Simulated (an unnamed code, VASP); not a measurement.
**BP: VASP beside the unnamed code**

One calculation is typed for both programs; each brings its own data sets. How far apart do they land? The structure shown comes from an earlier run, which isn't shown and may have moved the atoms alone.

Program: the unnamed code. Level of theory: plane waves, with VASP 6.6.1 beside it; PBE. Results are calculated unless marked as measured.

### Step 1. Set-up

Symmetry: F-43m, No. 216, cubic system. Conventional cell: a = 4.547 Å, b = 4.547 Å, c = 4.547 Å, α = 90.00°, β = 90.00°, γ = 90.00°. Nearest to B lie 4 P at 1.97 Å. P has 4 B at 1.97 Å nearest. Farther neighbours are not listed.

Coordinates:

```cif
data_structure
_symmetry_space_group_name_H-M 'F-43m'
_symmetry_Int_Tables_number 216
_cell_length_a 4.5467
_cell_length_b 4.5467
_cell_length_c 4.5467
_cell_angle_alpha 90.000
_cell_angle_beta 90.000
_cell_angle_gamma 90.000
_cell_volume 93.99
loop_
_atom_site_label
_atom_site_type_symbol
_atom_site_symmetry_multiplicity
_atom_site_Wyckoff_symbol
_atom_site_fract_x
_atom_site_fract_y
_atom_site_fract_z
_atom_site_occupancy
B1 B 4 a 0.00000 0.00000 0.00000 1
P1 P 4 d 0.25000 0.25000 0.75000 1
```

### Step 2. The unnamed code: elastic constants, PBE

Unnamed-code runs on norm-conserving files, of PseudoDojo where its log says so.

Elastic constants are differences of stresses under small strains, so they test the stress and the mesh.

Input file input.yaml:

```yaml
crystal:
  lattice:
    - [0.0, 2.2733637493, 2.2733637493]
    - [2.2733637493, 0.0, 2.2733637493]
    - [2.2733637493, 2.2733637493, 0.0]
  atoms:
    - { symbol: B, position: [0.0, 0.0, 0.0] }
    - { symbol: P, position: [0.25, 0.25, 0.25] }
kpoints:
  mp_grid: { grid: [8, 8, 8] }
hamiltonian:
  xc: pbe
  pseudopotentials: { kind: nc, accuracy: standard }
scf:
  occupations: { method: fixed }
output:
  forces: true
  stress: true
  eigenvalues: true
elastic:
  mode: relaxed_ion
```

Started as:

```
$ dft run input.yaml --threads 2 --pin off --max-ram 4096MiB --backend cpu --events-out ev --progress --plain --runs-dir out
```

Numbers of over 12 decimals in the logs are rounded to 6 here.

The log of the run:

```text
Engine: dft, x86_64-unknown-linux-gnu
Pseudopotentials: kind: nc
Pseudopotential: B, nc, valence charge 3, recommended cutoff 1034.032677 eV (normal), B.nc.paw (PseudoDojo's, or run here from an input of PseudoDojo's; its table is named by hamiltonian.pseudopotentials.accuracy)
Pseudopotential: P, nc, valence charge 5, recommended cutoff 598.650497 eV (normal), P.nc.paw (PseudoDojo's, or run here from an input of PseudoDojo's; its table is named by hamiltonian.pseudopotentials.accuracy)
Functional definition: PBE
  parameter kappa = 0.804
  parameter beta = 0.066725
  exchange = pbe_x(kappa = kappa, mu = beta*pi^2/3)
  correlation = pbe_c(beta = beta)
Crystal: 2 atoms, lattice volume = 23.498 Å³
Basis set: ecut = 1034.032677 eV, 1807 PW (Γ), exchange–correlation on 72×72×72 points (8 copies of the dense FFT grid, shifted against one another)
Bands: 8, of which v1, the nominal top of the filled ones, is band 4 counted from 1 (3 counted from 0)
Symmetry: 24 space group operations
Space group: F-43m (ITA 216), of the structure as read, at distance tolerance 2.9e-5 Å
k-points: 29 of 512 (time reversal used)
Non-local potential: B, projectors of the file, l = 0: 2, l = 1: 2
Non-local potential: P, projectors of the file, l = 0: 2, l = 1: 2, l = 2: 2
Initial density: superposition of atomic densities (chi_scale 0.1, normalization cell, long waves kept (reshape's long-wave potential 0.00 eV rms))
Initial wavefunctions: pseudopotential atomic-orbital guess
Functional: x = pbe(κ = 0.804, μ = 0.219515), c = pbe(β = 0.066725)
SCF iter   1: F=—  HF=-269.993810 eV  |F-HF|=—  |Δ(HF+E_count)|=         —  Δρ=9.11e-2  dr2=2.18e0  ethr=3.10e-3  ⟨swp⟩=4.2  Hψ=1688  notcnv=0  defer=47
preconditioner: auto → none  [insulator: Δε(μ)=1.953 eV  Ē_g=12.889 eV  n_scr=0 (ndim 8)  ℏωp=21.7 eV  f_vac=0.000  ε∞_Penn≈3.8]
SCF iter   2: F=—  HF=-269.339104 eV  |F-HF|=—  |Δ(HF+E_count)|=   6.55e-1  Δρ=2.98e-2  dr2=1.55e-1  ethr=3.10e-3  ⟨swp⟩=3.2  Hψ=697  notcnv=0  defer=49
SCF iter   3: F=—  HF=-269.307258 eV  |F-HF|=—  |Δ(HF+E_count)|=   3.18e-2  Δρ=1.18e-2  dr2=2.04e-2  ethr=1.93e-3  ⟨swp⟩=2.6  Hψ=335  notcnv=0  defer=52
SCF iter   4: F=—  HF=-269.305212 eV  |F-HF|=—  |Δ(HF+E_count)|=   2.05e-3  Δρ=1.33e-3  dr2=1.91e-4  ethr=2.55e-4  ⟨swp⟩=2.6  Hψ=358  notcnv=0  defer=52
SCF iter   5: F=—  HF=-269.305318 eV  |F-HF|=—  |Δ(HF+E_count)|=   1.06e-4  Δρ=1.45e-4  dr2=3.52e-6  ethr=2.39e-6  ⟨swp⟩=2.4  Hψ=383  notcnv=0  defer=52
SCF iter   6: F=—  HF=-269.305320 eV  |F-HF|=—  |Δ(HF+E_count)|=   1.86e-6  Δρ=1.97e-5  dr2=1.19e-7  ethr=4.40e-8  ⟨swp⟩=2.3  Hψ=338  notcnv=0  defer=34
SCF iter   7: F=—  HF=-269.305319 eV  |F-HF|=—  |Δ(HF+E_count)|=   6.84e-7  Δρ=2.90e-6  dr2=1.95e-9  ethr=1.49e-9  ⟨swp⟩=2.3  Hψ=345  notcnv=0  defer=1
SCF iter   8: F=—  HF=-269.305319 eV  |F-HF|=—  |Δ(HF+E_count)|=  2.35e-10  Δρ=1.03e-7  dr2=2.55e-12  ethr=2.44e-11  ⟨swp⟩=2.6  Hψ=345  notcnv=0  defer=1
SCF iter   9: F=-269.305319 eV  HF=-269.305319 eV  |F-HF|=1.14e-13  |Δ(HF+E_count)|=  1.14e-12  Δρ=1.76e-8  dr2=5.07e-14  ethr=1.00e-12  ⟨swp⟩=7.6  Hψ=1556  notcnv=0
SCF 1 converged in 9 iterations: F = -269.305319 eV  dr2 = 5.07e-14
Crystal: 2 atoms, lattice volume = 23.404 Å³
Symmetry: 8 space group operations
k-points: 59 of 512 (time reversal used)
Initial density: handed on by an earlier stage of this run
Initial wavefunctions: those handed on with the density
iter 1 solved again at ethr=2.06e-6 eV; its pass at ethr=3.10e-3 eV (dr2=1.65e-4 eV) is discarded
SCF iter   1: F=—  HF=-269.304917 eV  |F-HF|=—  |Δ(HF+E_count)|=         —  Δρ=7.51e-4  dr2=1.66e-4  ethr=2.06e-6  ⟨swp⟩=3.0  Hψ=3652  notcnv=0  defer=116
preconditioner: auto → none  [insulator: Δε(μ)=1.227 eV  Ē_g=12.797 eV  n_scr=0 (ndim 8)  ℏωp=21.7 eV  f_vac=0.000  ε∞_Penn≈3.9]
SCF iter   2: F=—  HF=-269.304870 eV  |F-HF|=—  |Δ(HF+E_count)|=   4.71e-5  Δρ=1.98e-4  dr2=8.81e-6  ethr=2.06e-6  ⟨swp⟩=2.2  Hψ=693  notcnv=0  defer=83
SCF iter   3: F=—  HF=-269.304869 eV  |F-HF|=—  |Δ(HF+E_count)|=   1.38e-6  Δρ=7.99e-5  dr2=1.20e-6  ethr=1.10e-7  ⟨swp⟩=2.0  Hψ=688  notcnv=0  defer=33
SCF iter   4: F=—  HF=-269.304870 eV  |F-HF|=—  |Δ(HF+E_count)|=   9.00e-7  Δρ=1.24e-5  dr2=1.54e-8  ethr=1.50e-8  ⟨swp⟩=2.0  Hψ=708  notcnv=0
SCF iter   5: F=—  HF=-269.304870 eV  |F-HF|=—  |Δ(HF+E_count)|=   2.03e-8  Δρ=5.39e-7  dr2=6.57e-11  ethr=1.93e-10  ⟨swp⟩=2.4  Hψ=687  notcnv=0
SCF iter   6: F=—  HF=-269.304870 eV  |F-HF|=—  |Δ(HF+E_count)|=  4.59e-11  Δρ=9.45e-8  dr2=8.47e-13  ethr=8.21e-13 (applied; sched 1.00e-12)  ⟨swp⟩=2.2  Hψ=716  notcnv=0
SCF iter   7: F=-269.304870 eV  HF=-269.304870 eV  |F-HF|=0.00e0  |Δ(HF+E_count)|=  1.42e-12  Δρ=7.71e-9  dr2=1.03e-14  ethr=1.00e-12  ⟨swp⟩=5.1  Hψ=1607  notcnv=0
SCF 2 converged in 7 iterations: F = -269.304870 eV  dr2 = 1.03e-14
Crystal: 2 atoms, lattice volume = 23.592 Å³
[...]
iter 1 solved again at ethr=7.47e-9 eV; its pass at ethr=3.10e-3 eV (dr2=5.98e-7 eV) is discarded
SCF iter   1: F=—  HF=-269.305267 eV  |F-HF|=—  |Δ(HF+E_count)|=         —  Δρ=6.68e-5  dr2=6.84e-7  ethr=7.47e-9  ⟨swp⟩=2.7  Hψ=5644  notcnv=0  defer=5
SCF iter   2: F=—  HF=-269.305267 eV  |F-HF|=—  |Δ(HF+E_count)|=   1.54e-7  Δρ=2.72e-5  dr2=8.58e-8  ethr=7.47e-9  ⟨swp⟩=1.9  Hψ=1019  notcnv=0  defer=5
SCF iter   3: F=—  HF=-269.305267 eV  |F-HF|=—  |Δ(HF+E_count)|=   5.79e-9  Δρ=4.30e-6  dr2=1.80e-9  ethr=1.07e-9  ⟨swp⟩=2.0  Hψ=1062  notcnv=0  defer=5
SCF iter   4: F=—  HF=-269.305267 eV  |F-HF|=—  |Δ(HF+E_count)|=  5.23e-10  Δρ=1.57e-7  dr2=2.69e-12  ethr=2.25e-11  ⟨swp⟩=1.5  Hψ=896  notcnv=0  defer=5
SCF iter   5: F=—  HF=-269.305267 eV  |F-HF|=—  |Δ(HF+E_count)|=  6.82e-13  Δρ=5.05e-8  dr2=7.02e-13  ethr=1.00e-12  ⟨swp⟩=6.0  Hψ=2885  notcnv=0
SCF iter   6: F=-269.305267 eV  HF=-269.305267 eV  |F-HF|=0.00e0  |Δ(HF+E_count)|=  1.71e-13  Δρ=1.38e-8  dr2=4.09e-14  ethr=1.00e-12  ⟨swp⟩=3.3  Hψ=3029  notcnv=0
SCF 14 converged in 6 iterations: F = -269.305267 eV  dr2 = 4.09e-14
relax step   2: F+E_penalty+E_count = -269.30526725 eV  Δ(F+E_penalty+E_count) = -5.294e-6 eV  max|allowed force component| = 5.762e-9 eV/Å  Δτ_max = 0.0004 Å  (6 SCF iters, accepted)
[...]
relax step   1: F+E_penalty+E_count = -269.30508268 eV  Δ(F+E_penalty+E_count) = +0.000e0 eV  max|allowed force component| = 2.828e-2 eV/Å  Δτ_max = 0.0000 Å  (8 SCF iters, accepted)
[...]
relax step   2: F+E_penalty+E_count = -269.30510385 eV  Δ(F+E_penalty+E_count) = -2.118e-5 eV  max|allowed force component| = 6.113e-7 eV/Å  Δτ_max = 0.0007 Å  (6 SCF iters, accepted)
iter 1 solved again at ethr=1.00e-12 eV; its pass at ethr=3.10e-3 eV (dr2=5.52e-14 eV) is discarded
SCF iter   1: F=—  HF=-269.305104 eV  |F-HF|=—  |Δ(HF+E_count)|=         —  Δρ=2.45e-8  dr2=5.59e-14  ethr=1.00e-12  ⟨swp⟩=2.1  Hψ=5571  notcnv=0
SCF iter   2: F=-269.305104 eV  HF=-269.305104 eV  |F-HF|=5.68e-14  |Δ(HF+E_count)|=   2.09e-8  Δρ=1.21e-8  dr2=1.05e-14  ethr=1.00e-12  ⟨swp⟩=5.1  Hψ=2619  notcnv=0
SCF 18 converged in 2 iterations: F = -269.305104 eV  dr2 = 1.05e-14
SCF converged after 9 iterations
Free energy (F): -269.305319 eV
Harris-Foulkes:  -269.305319 eV  (|F-HF|=1.14e-13)
Internal energy: -269.305319 eV  (E = F + TS)
E sigma→0 (E₀):  -269.305319 eV
Fermi energy:    9.162843 eV
--- Per-component energies (eV) ---
  E_band       = 21.551652
  E_kinetic    = 126.070026
  E_local      = -65.406623  (includes V_loc(G=0)·N_el)
  E_nonlocal   = 28.037959
  E_hartree    = 17.238320
  E_xc         = -90.301488
  E_vxc        = -101.626350  (∫ρ·V_xc dr)
  E_ewald      = -284.943513
  E_smearing   = -0.000000  (= −TS)
  E_closure    = -0.000000  (closes the sum)
  Σ components = -269.305319   (vs F -269.305319, Δ=0.00e0)
--- Forces (eV/Å), atoms counted from 1 ---
  atom   1  B      0.00000000     0.00000000     0.00000000
  atom   2  P     -0.00000000     0.00000000     0.00000000
  max |Σ_I F_I| component: 1.85e-16 eV/Å
--- Stress (GPa, compression-positive) ---
        0.088722      -0.000000      -0.000000
       -0.000000       0.088722       0.000000
       -0.000000       0.000000       0.088722
  P = ⅓ Tr σ = 0.0887 GPa (0.887 kbar)
--- Band table (eV; the first three rows and the last of 29) ---
  k-point 0: bands = ["-6.2446", "9.1628", "9.1628", "9.1628", "12.5611", "12.5611", "12.5611", "16.4338"]
  k-point 1: bands = ["-5.9649", "7.3170", "8.7376", "8.7376", "13.0815", "13.1480", "13.1480", "17.2339"]
  k-point 2: bands = ["-5.1446", "4.3380", "8.0517", "8.0517", "13.1344", "13.9156", "13.9156", "18.7114"]
  k-point 28: bands = ["-1.1538", "1.1346", "3.5264", "3.7295", "14.4973", "15.9223", "16.3614", "16.5782"]
--- Elastic constants: 2 strain directions × 4 members + reference (group order 24) ---
  dense FFT box of the reference and of every strained cell: 36×36×36
  strains applied: 11, 23; error gains: componentwise 1.00 (the most a stress slope's error grows in a printed constant), spectral 1.73 (1 for all six strains in a standard setting)
  C = ∂σ_k/∂η_j (tension-positive GPa; Voigt order 11 22 33 23 13 12):
       339.229     72.775     72.775      0.000      0.000     -0.000
        72.775    339.229     72.775      0.000      0.000     -0.000
        72.775     72.775    339.229      0.000      0.000     -0.000
        -0.000      0.000      0.000    185.481      0.000      0.000
         0.000      0.000     -0.000     -0.000    185.481      0.000
         0.000     -0.000      0.000      0.000      0.000    185.481
  reference stress σ⁰ (GPa):     -0.089     -0.089     -0.089     -0.000      0.000      0.000
  C* (energy form; C + prestress term) asymmetry max|C*_kj − C*_jk| = 2.842e-14 GPa — a small one proves nothing (zero by symmetry where the batch's group is 432, −43m or m−3m); a large one is finite-difference/SCF noise where every solve meets its electron count
  moduli (Voigt/Reuss/Hill, GPa): K = 161.59/161.59/161.59   G = 164.58/160.33/162.45   E = 365.03   ν = 0.124
  mechanically stable: yes (min eigenvalue of sym C = 185.48 GPa)
  strain η (Voigt 11):  stress-route row diagonal C_11 = 339.23 GPa, energy-path curvature d²(F+E_count+ΔE)/dδ²/Ω₀ = 339.24 GPa
    cells at ±δ against ±2δ: C31 72.78 and 72.80 GPa, apart by 0.01 % of the column's largest entry
         δ    σ_11 (GPa)             F (eV)   n_scf  n_hpsi   n_pw
    -4.000e-3      -1.4516        -269.3048699       7    9265   1807   relax 0 steps, max|allowed force component| 1.13e-16 eV/Å
    -2.000e-3      -0.7687        -269.3051951       3    6968   1807   relax 0 steps, max|allowed force component| 1.16e-16 eV/Å
     2.000e-3       0.5882        -269.3052492       4    7532   1807   relax 0 steps, max|allowed force component| 1.13e-16 eV/Å
     4.000e-3       1.2623        -269.3049771       5    8221   1807   relax 0 steps, max|allowed force component| 1.13e-16 eV/Å
  strain η (Voigt 23):  stress-route row diagonal C_44 = 185.48 GPa, energy-path curvature d²(F+E_count+ΔE)/dδ²/Ω₀ = 185.54 GPa
    cells at ±δ against ±2δ: C44 185.48 and 185.50 GPa, apart by 0.01 % of the column's largest entry
         δ    σ_23 (GPa)             F (eV)   n_scf  n_hpsi   n_pw
    -4.000e-3      -0.7420        -269.3051039       2    9023   1807   relax 3 steps, max|allowed force component| 3.13e-8 eV/Å
    -2.000e-3      -0.3710        -269.3052673       2    9050   1807   relax 2 steps, max|allowed force component| 4.16e-7 eV/Å
     2.000e-3       0.3710        -269.3052673       2    9029   1807   relax 2 steps, max|allowed force component| 5.76e-9 eV/Å
     4.000e-3       0.7420        -269.3051039       2    9019   1807   relax 2 steps, max|allowed force component| 6.11e-7 eV/Å
```

Run time: 28 s. Hardware: 2 threads of AMD EPYC 7B13 (Zen 3), shared host; peak memory 0.43 GiB.

(Part 1 of 2 ends here.)

[Lines on the potential files, build, host, timing and source positions are cut from VASP's logs without a mark.]

[Logs are printed without paths, hosts, clocks, repeated set-up lines and the standing remarks that a program may print on its own settings, such as how far it seeks lower states.]

[Hosts, paths, dates, database ids (printed as entryN), source tags and the programs' standing remarks are cut or masked in the printed files.]

[VASP runs that did not converge can be left out without a line of their own.]
